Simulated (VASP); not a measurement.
# LiInIr (P-6m2) in VASP: further runs

Runs on LiInIr. Level: PBEsol. Tasks: single point.

Everything below comes from runs of VASP 6.6.1. Logs are shortened: lines on timing, memory, paths and dates and some standing lists are left out, and cuts for length are marked.

## (1) The cell of the first run

Symmetry: P-6m2, No. 187, hexagonal system. Conventional cell: a = 3.797 Å, b = 3.797 Å, c = 2.877 Å, α = 90.00°, β = 90.00°, γ = 120.00°. Within 2.9 Å of Li (site symmetry -6m2) lie 3 Ir at 2.19 Å and 6 In at 2.62 Å and 2 Li at 2.88 Å. Within 3.5 Å of In (site symmetry -6m2) lie 6 Ir at 2.62 Å and 6 Li at 2.62 Å and 2 In at 2.88 Å. Within 2.9 Å of Ir (site symmetry -6m2) lie 3 Li at 2.19 Å and 6 In at 2.62 Å and 2 Ir at 2.88 Å.

## (2) Single point, PBEsol (strain -0.1125 x Voigt [1, 1, 0, 0, 0, 0])

Contents of INCAR:

```
  PREC = Accurate
  ENCUT = 520
  EDIFF = 1E-7
  ISMEAR = 0
  SIGMA = 0.15
  LREAL = False
  LASPH = True
  NELM = 60
  ALGO = Normal
  ISIF = 2
  LWAVE = False
  LCHARG = False
  GGA = PS
  NBANDS = 20
```

Contents of KPOINTS:

```
regular mesh
0
Gamma
  12 12 16
```

Contents of POSCAR:

```
LiInIr
1.0
    3.7971423986      0.0000000000      0.0000000000
   -1.8985711993      3.2884217789      0.0000000000
    0.0000000000      0.0000000000      2.8774771593
Li In Ir
1 1 1
Direct
    0.0000000000      0.0000000000      0.0000000000
    0.3333333333      0.6666666667      0.5000000000
    0.6666666667      0.3333333333      0.0000000000
```

Potentials or basis: VASP PAW PBE potentials, release 64 (Li_sv, In_d, Ir).

Launch:

```bash
cat potpaw_PBE.64/Li_sv/POTCAR potpaw_PBE.64/In_d/POTCAR potpaw_PBE.64/Ir/POTCAR > POTCAR
mpirun -np 1 vasp_std > vasp.out
```

OUTCAR:

```text
PREC = Accurate
   ENCUT = 520
   EDIFF = 1E-7
   ISMEAR = 0
   LREAL = False
   LASPH = True
   NELM = 60
   ISIF = 2
   GGA = PS

 ion  position               nearest neighbor table
   1  0.000  0.000  0.000-   3 2.19   3 2.19   3 2.19   2 2.62   2 2.62   2 2.62   2 2.62   2 2.62
                             2 2.62
   2  0.333  0.667  0.500-   3 2.62   3 2.62   1 2.62   1 2.62   3 2.62   3 2.62   1 2.62   1 2.62
                             1 2.62   1 2.62   3 2.62   3 2.62
   3  0.667  0.333  0.000-   1 2.19   1 2.19   1 2.19   2 2.62   2 2.62   2 2.62   2 2.62   2 2.62
                             2 2.62

  LATTYP: Found a hexagonal cell.
 ALAT       =     3.7971423986
 C/A-ratio  =     0.7578006978

  Lattice vectors:

 A1 = (   3.7971423986,   0.0000000000,   0.0000000000)
 A2 = (  -1.8985711993,   3.2884217789,   0.0000000000)
 A3 = (   0.0000000000,   0.0000000000,   2.8774771593)

Analysis of symmetry for initial positions (statically):
=====================================================================
 Subroutine PRICEL returns:
 Original cell was already a primitive cell.

 Routine SETGRP: Setting up the symmetry group for a
 hexagonal supercell.

 Subroutine GETGRP returns: Found 12 space group operations
 (whereof 12 operations were pure point group operations)
 out of a pool of 24 trial point group operations.

The static configuration has the point symmetry D_3h.

Analysis of symmetry for dynamics (positions and initial velocities):
=====================================================================
 Subroutine PRICEL returns:
 Original cell was already a primitive cell.

 Routine SETGRP: Setting up the symmetry group for a
 hexagonal supercell.

 Subroutine GETGRP returns: Found 12 space group operations
 (whereof 12 operations were pure point group operations)
 out of a pool of 24 trial point group operations.

The dynamic configuration has the point symmetry D_3h.

 Subroutine INISYM returns: Found 12 space group operations
 (whereof 12 operations are pure point group operations),
 and found     1 'primitive' translations

----------------------------------------------------------------------------------------

                                     Primitive cell

  volume of cell :      35.9299

  direct lattice vectors                    reciprocal lattice vectors
     3.797142399  0.000000000  0.000000000     0.263355938  0.152048622  0.000000000
    -1.898571199  3.288421779  0.000000000     0.000000000  0.304097244  0.000000000
     0.000000000  0.000000000  2.877477159     0.000000000  0.000000000  0.347526651

  length of vectors
     3.797142399  3.797142399  2.877477159     0.304097244  0.304097244  0.347526651

  position of ions in fractional coordinates (direct lattice)
     0.000000000  0.000000000  0.000000000
     0.333333333  0.666666667  0.500000000
     0.666666667  0.333333333  0.000000000

  ion indices of the primitive-cell ions
   primitive index   ion index
                 1           1
                 2           2
                 3           3

----------------------------------------------------------------------------------------

 KPOINTS: regular mesh

Automatic generation of k-mesh.
 Grid dimensions read from file:
 generate k-points for:   12   12   16

 Generating k-lattice:

  Cartesian coordinates                     Fractional coordinates (reciprocal lattice)
     0.021946328  0.012670718  0.000000000     0.083333333 -0.000000000  0.000000000
     0.000000000  0.025341437  0.000000000     0.000000000  0.083333333  0.000000000
     0.000000000  0.000000000  0.021720416     0.000000000  0.000000000  0.062500000

  Length of vectors
     0.025341437  0.025341437  0.021720416

  Shift w.r.t. Gamma in fractional coordinates (k-lattice)
     0.000000000  0.000000000  0.000000000

 Subroutine IBZKPT returns following result:
 ===========================================

 Found    171 irreducible k-points:

 Following reciprocal coordinates:
            Coordinates               Weight
  0.000000  0.000000  0.000000      1.000000
  0.083333 -0.000000  0.000000      6.000000
  0.166667  0.000000  0.000000      6.000000
  0.250000  0.000000  0.000000      6.000000
  0.333333  0.000000  0.000000      6.000000
  0.416667  0.000000  0.000000      6.000000
[... 16 lines left out ...]
  0.250000  0.000000  0.062500     12.000000
  0.333333  0.000000  0.062500     12.000000
 [... further k-points ...]
   k-points           NKPTS =    171   k-points in BZ     NKDIM =    171   number of bands    NBANDS=     20
   number of dos      NEDOS =    301   number of ions     NIONS =      3
   total plane-waves  NPLWV =  18816
   dimension x,y,z NGX =    28 NGY =   28 NGZ =   24
   dimension x,y,z NGXF=    56 NGYF=   56 NGZF=   48
   ions per type =               1   1   1
   NGX,Y,Z   is equivalent  to a cutoff of  12.26, 12.26, 13.87 a.u.
   NGXF,Y,Z  is equivalent  to a cutoff of  24.52, 24.52, 27.73 a.u.
 SYSTEM =  unknown system
   PREC   = accura    normal or accurate (medium, high low for compatibility)
   ISTART =      0    job   : 0-new  1-cont  2-samecut
   ICHARG =      2    charge: 1-file 2-atom 10-const
   ISPIN  =      1    spin polarized calculation?
   LNONCOLLINEAR =      F non collinear calculations
   LSORBIT =      F    spin-orbit coupling
   LASPH  =      T    aspherical Exc in radial PAW
   ENCUT  =  520.0 eV  38.22 Ry    6.18 a.u.   7.06  7.06  5.35*2*pi/ulx,y,z
   NELM   =     60;   NELMIN=  2; NELMDL= -5     # of ELM steps
   EDIFF  = 0.1E-06   stopping-criterion for ELM
   LREAL  =      F    real-space projection
   EDIFFG = 0.1E-05   stopping-criterion for IOM
   NSW    =      0    number of steps for IOM
   IBRION =     -1    ionic relax: 0-MD 1-quasi-New 2-CG
   NFREE  =      0    steps in history (QN), initial steepest desc. (CG)
   ISIF   =      2    stress and relaxation
   ISYM   =      2    0-nonsym 1-usesym 2-fastsym
   POTIM  = 0.5000    time-step for ionic-motion
   TEBEG  =    0.0;   TEEND  =   0.0 temperature during run
   PSTRESS=    0.0 pullay stress
   NELECT =      25.0000    total number of electrons
   NUPDOWN=      -1.0000    fix difference up-down
   EMIN   =  10.00;   EMAX   =-10.00  energy-range for DOS
   EFERMI =   0.00;   METHOD = LEGACY
   ISMEAR =     0;   SIGMA  =   0.15  broadening in eV -4-tet -1-fermi 0-gaus
   EFERMI_NEDOS =   21; number of points for ismear=-14 and -15
   IALGO  =     38    algorithm
   IMIX   =      4    mixing-type and parameters
     AMIX     =   0.40;   BMIX     =  1.00
     AMIX_MAG =   1.60;   BMIX_MAG =  1.00
  volume/ion in A,a.u.               =      11.98        80.82
  Fermi-wavevector in a.u.,A,eV,Ry     =   1.450673  2.741374 28.632794  2.104451
  Thomas-Fermi vector in A             =   2.568258
   LORBIT       =      0    0 simple, 1 ext, 2 COOP (PROOUT), +10 PAW based schemes
   GGA     = PS    functional components
   LHFCALC =     F    Hartree Fock is set to
   AEXX    =    0.0000 exact exchange contribution
   IVDW    =     0    specifies the selected vdW correction
   LEPSILON=     F    determine dielectric tensor
   LRPA    =     F    only Hartree local field effects (RPA)
 non-spin polarized calculation
 Gauss-broadening in eV      SIGMA  =   0.15
  energy-cutoff  :      520.00
  volume of cell :       35.93
 maximum number of plane-waves:       993
   NGX = 15   NGY = 15   NGZ = 11

 number of electron      24.9999996 magnetization

 Free energy of the ion-electron system (eV)
  ---------------------------------------------------
  ext. energy  EPLUGINS =         0.00000000
  ---------------------------------------------------
  free energy    TOTEN  =       -13.71696252 eV

  energy without entropy =      -13.70684744  energy(sigma->0) =      -13.71190498

 E-fermi :  11.0125     XC(G=0): -12.9825

 val. band max:       10.9952272257   @ k =   0.5000   0.0000   0.4375
 cond. band min:      11.0149490443   @ k =   0.2500   0.2500   0.0625
 fundamental gap:      0.0197218186
 Fermi energy:        11.0124508384

 k-point     1 :       0.0000    0.0000    0.0000
  band No.  band energies     occupation
      1     -33.8388      2.00000
      2      -4.2307      2.00000
      3      -3.5822      2.00000
      4      -3.5822      2.00000
      5      -3.4114      2.00000
      6      -3.4114      2.00000
[... 12 lines left out ...]
     19      20.4683      0.00000
     20      28.5334      0.00000

 k-point     2 :       0.0833   -0.0000    0.0000
  band No.  band energies     occupation
      1     -33.8380      2.00000
      2      -4.2258      2.00000
      3      -3.5917      2.00000
      4      -3.5745      2.00000
      5      -3.4137      2.00000
      6      -3.4115      2.00000
[... 12 lines left out ...]
     19      21.2888      0.00000
     20      28.0144      0.00000

 k-point     3 :       0.1667    0.0000    0.0000
  band No.  band energies     occupation
      1     -33.8361      2.00000
      2      -4.2127      2.00000
      3      -3.6164      2.00000
      4      -3.5536      2.00000
      5      -3.4200      2.00000
      6      -3.4118      2.00000
[... 12 lines left out ...]
     19      23.2683      0.00000
     20      27.0781      0.00000

 k-point     4 :       0.2500    0.0000    0.0000
  band No.  band energies     occupation
      1     -33.8336      2.00000
      2      -4.1954      2.00000
      3      -3.6476      2.00000
      4      -3.5249      2.00000
      5      -3.4286      2.00000
      6      -3.4124      2.00000
[... 12 lines left out ...]
     19      25.1283      0.00000
     20      25.9701      0.00000

 k-point     5 :       0.3333    0.0000    0.0000
  band No.  band energies     occupation
      1     -33.8311      2.00000
      2      -4.1790      2.00000
      3      -3.6759      2.00000
      4      -3.4961      2.00000
      5      -3.4371      2.00000
      6      -3.4133      2.00000
[... 12 lines left out ...]
     19      24.9493      0.00000
     20      25.3155      0.00000

 k-point     6 :       0.4167    0.0000    0.0000
  band No.  band energies     occupation
      1     -33.8294      2.00000
      2      -4.1676      2.00000
      3      -3.6948      2.00000
      4      -3.4749      2.00000
      5      -3.4434      2.00000
      6      -3.4141      2.00000
[... 12 lines left out ...]
     19      24.0910      0.00000
     20      25.3806      0.00000

 k-point     7 :       0.5000    0.0000    0.0000
  band No.  band energies     occupation
      1     -33.8286      2.00000
      2      -4.1636      2.00000
      3      -3.7014      2.00000
      4      -3.4672      2.00000
      5      -3.4457      2.00000
      6      -3.4143      2.00000
[... 12 lines left out ...]
     19      24.0028      0.00000
     20      25.9076      0.00000
[... 277 lines left out ...]
 k-point    20 :       0.0000    0.0000    0.0625
  band No.  band energies     occupation
      1     -33.8380      2.00000
      2      -4.1917      2.00000
      3      -3.5877      2.00000
      4      -3.5877      2.00000
      5      -3.4305      2.00000
      6      -3.4305      2.00000
[... 12 lines left out ...]
     19      20.9339      0.00000
     20      28.0539      0.00000

 k-point    21 :       0.0833   -0.0000    0.0625
  band No.  band energies     occupation
      1     -33.8373      2.00000
      2      -4.1867      2.00000
      3      -3.5957      2.00000
      4      -3.5799      2.00000
      5      -3.4324      2.00000
      6      -3.4315      2.00000
[... 12 lines left out ...]
     19      21.6254      0.00000
     20      27.3313      0.00000

 k-point    22 :       0.1667    0.0000    0.0625
  band No.  band energies     occupation
      1     -33.8355      2.00000
      2      -4.1735      2.00000
      3      -3.6171      2.00000
      4      -3.5586      2.00000
      5      -3.4374      2.00000
      6      -3.4336      2.00000
[... 12 lines left out ...]
     19      23.4225      0.00000
     20      26.2203      0.00000

 k-point    23 :       0.2500    0.0000    0.0625
  band No.  band energies     occupation
      1     -33.8330      2.00000
      2      -4.1561      2.00000
      3      -3.6448      2.00000
      4      -3.5295      2.00000
      5      -3.4441      2.00000
      6      -3.4356      2.00000
[... 12 lines left out ...]
     19      24.6370      0.00000
     20      25.9609      0.00000

 k-point    24 :       0.3333    0.0000    0.0625
  band No.  band energies     occupation
      1     -33.8306      2.00000
      2      -4.1397      2.00000
      3      -3.6707      2.00000
      4      -3.5005      2.00000
      5      -3.4507      2.00000
      6      -3.4370      2.00000
[... 12 lines left out ...]
     19      24.1495      0.00000
     20      26.0335      0.00000

 [... further k-points ...]

------------------------ aborting loop because EDIFF is reached ----------------------------------------

  FORCE on cell =-STRESS in cart. coord.  units (eV):
  Direction    XX          YY          ZZ          XY          YZ          ZX
  --------------------------------------------------------------------------------------
  -------------------------------------------------------------------------------------
  Total       14.0887760     14.0887760      8.2137414      0.0000000      0.0000000      0.0000000
  in kB      628.2428594    628.2428594    366.2649192      0.0000000      0.0000000      0.0000000
  external PRESSURE =     540.9168793 kB  Pullay stress =       0.0000000 kB

 VOLUME and BASIS-vectors are now :
 -----------------------------------------------------------------------------
  energy-cutoff  :      520.00
  volume of cell :       35.93
      direct lattice vectors                 reciprocal lattice vectors
     3.797142399  0.000000000  0.000000000     0.263355938  0.152048622  0.000000000
    -1.898571199  3.288421779  0.000000000     0.000000000  0.304097244  0.000000000
     0.000000000  0.000000000  2.877477159     0.000000000  0.000000000  0.347526651

 POSITION                                       TOTAL-FORCE (eV/Angst)
 -----------------------------------------------------------------------------------
      0.00000      0.00000      0.00000         0.000000      0.000000      0.000000
     -0.00000      2.19228      1.43874         0.000000     -0.000000      0.000000
      1.89857      1.09614      0.00000        -0.000000     -0.000000      0.000000
 -----------------------------------------------------------------------------------
    total drift:                               -0.000001      0.000000     -0.000000

  FREE ENERGIE OF THE ION-ELECTRON SYSTEM (eV)
  ---------------------------------------------------
  free  energy   TOTEN  =       -13.7169625236 eV

  energy  without entropy=      -13.7068474364  energy(sigma->0) =      -13.71190498
```

It took 90 s on 1 thread of Intel Xeon Platinum 8259CL at 2.50GHz (Skylake/Cascade Lake), shared host; peak memory 0.26 GiB.

Results:

| Property | Result |
| --- | --- |
| Free energy | -13.7170 eV |
| Band gap on the k mesh | zero (an odd number of electrons rules out a gap without spin polarisation) |

Caveat: the cell differs from its parent crystal (strain -0.1125 x Voigt [1, 1, 0, 0, 0, 0]); the cutoff is under 1.25 times the usual one of these potentials, so pressure, stress and relaxed cells hold a basis-set (Pulay) error; the PAW data sets were made with another functional, which shifts forces and pressure a little; spin-orbit coupling is left out, which moves the levels of the heavy elements.

[end of part 1 of 2]
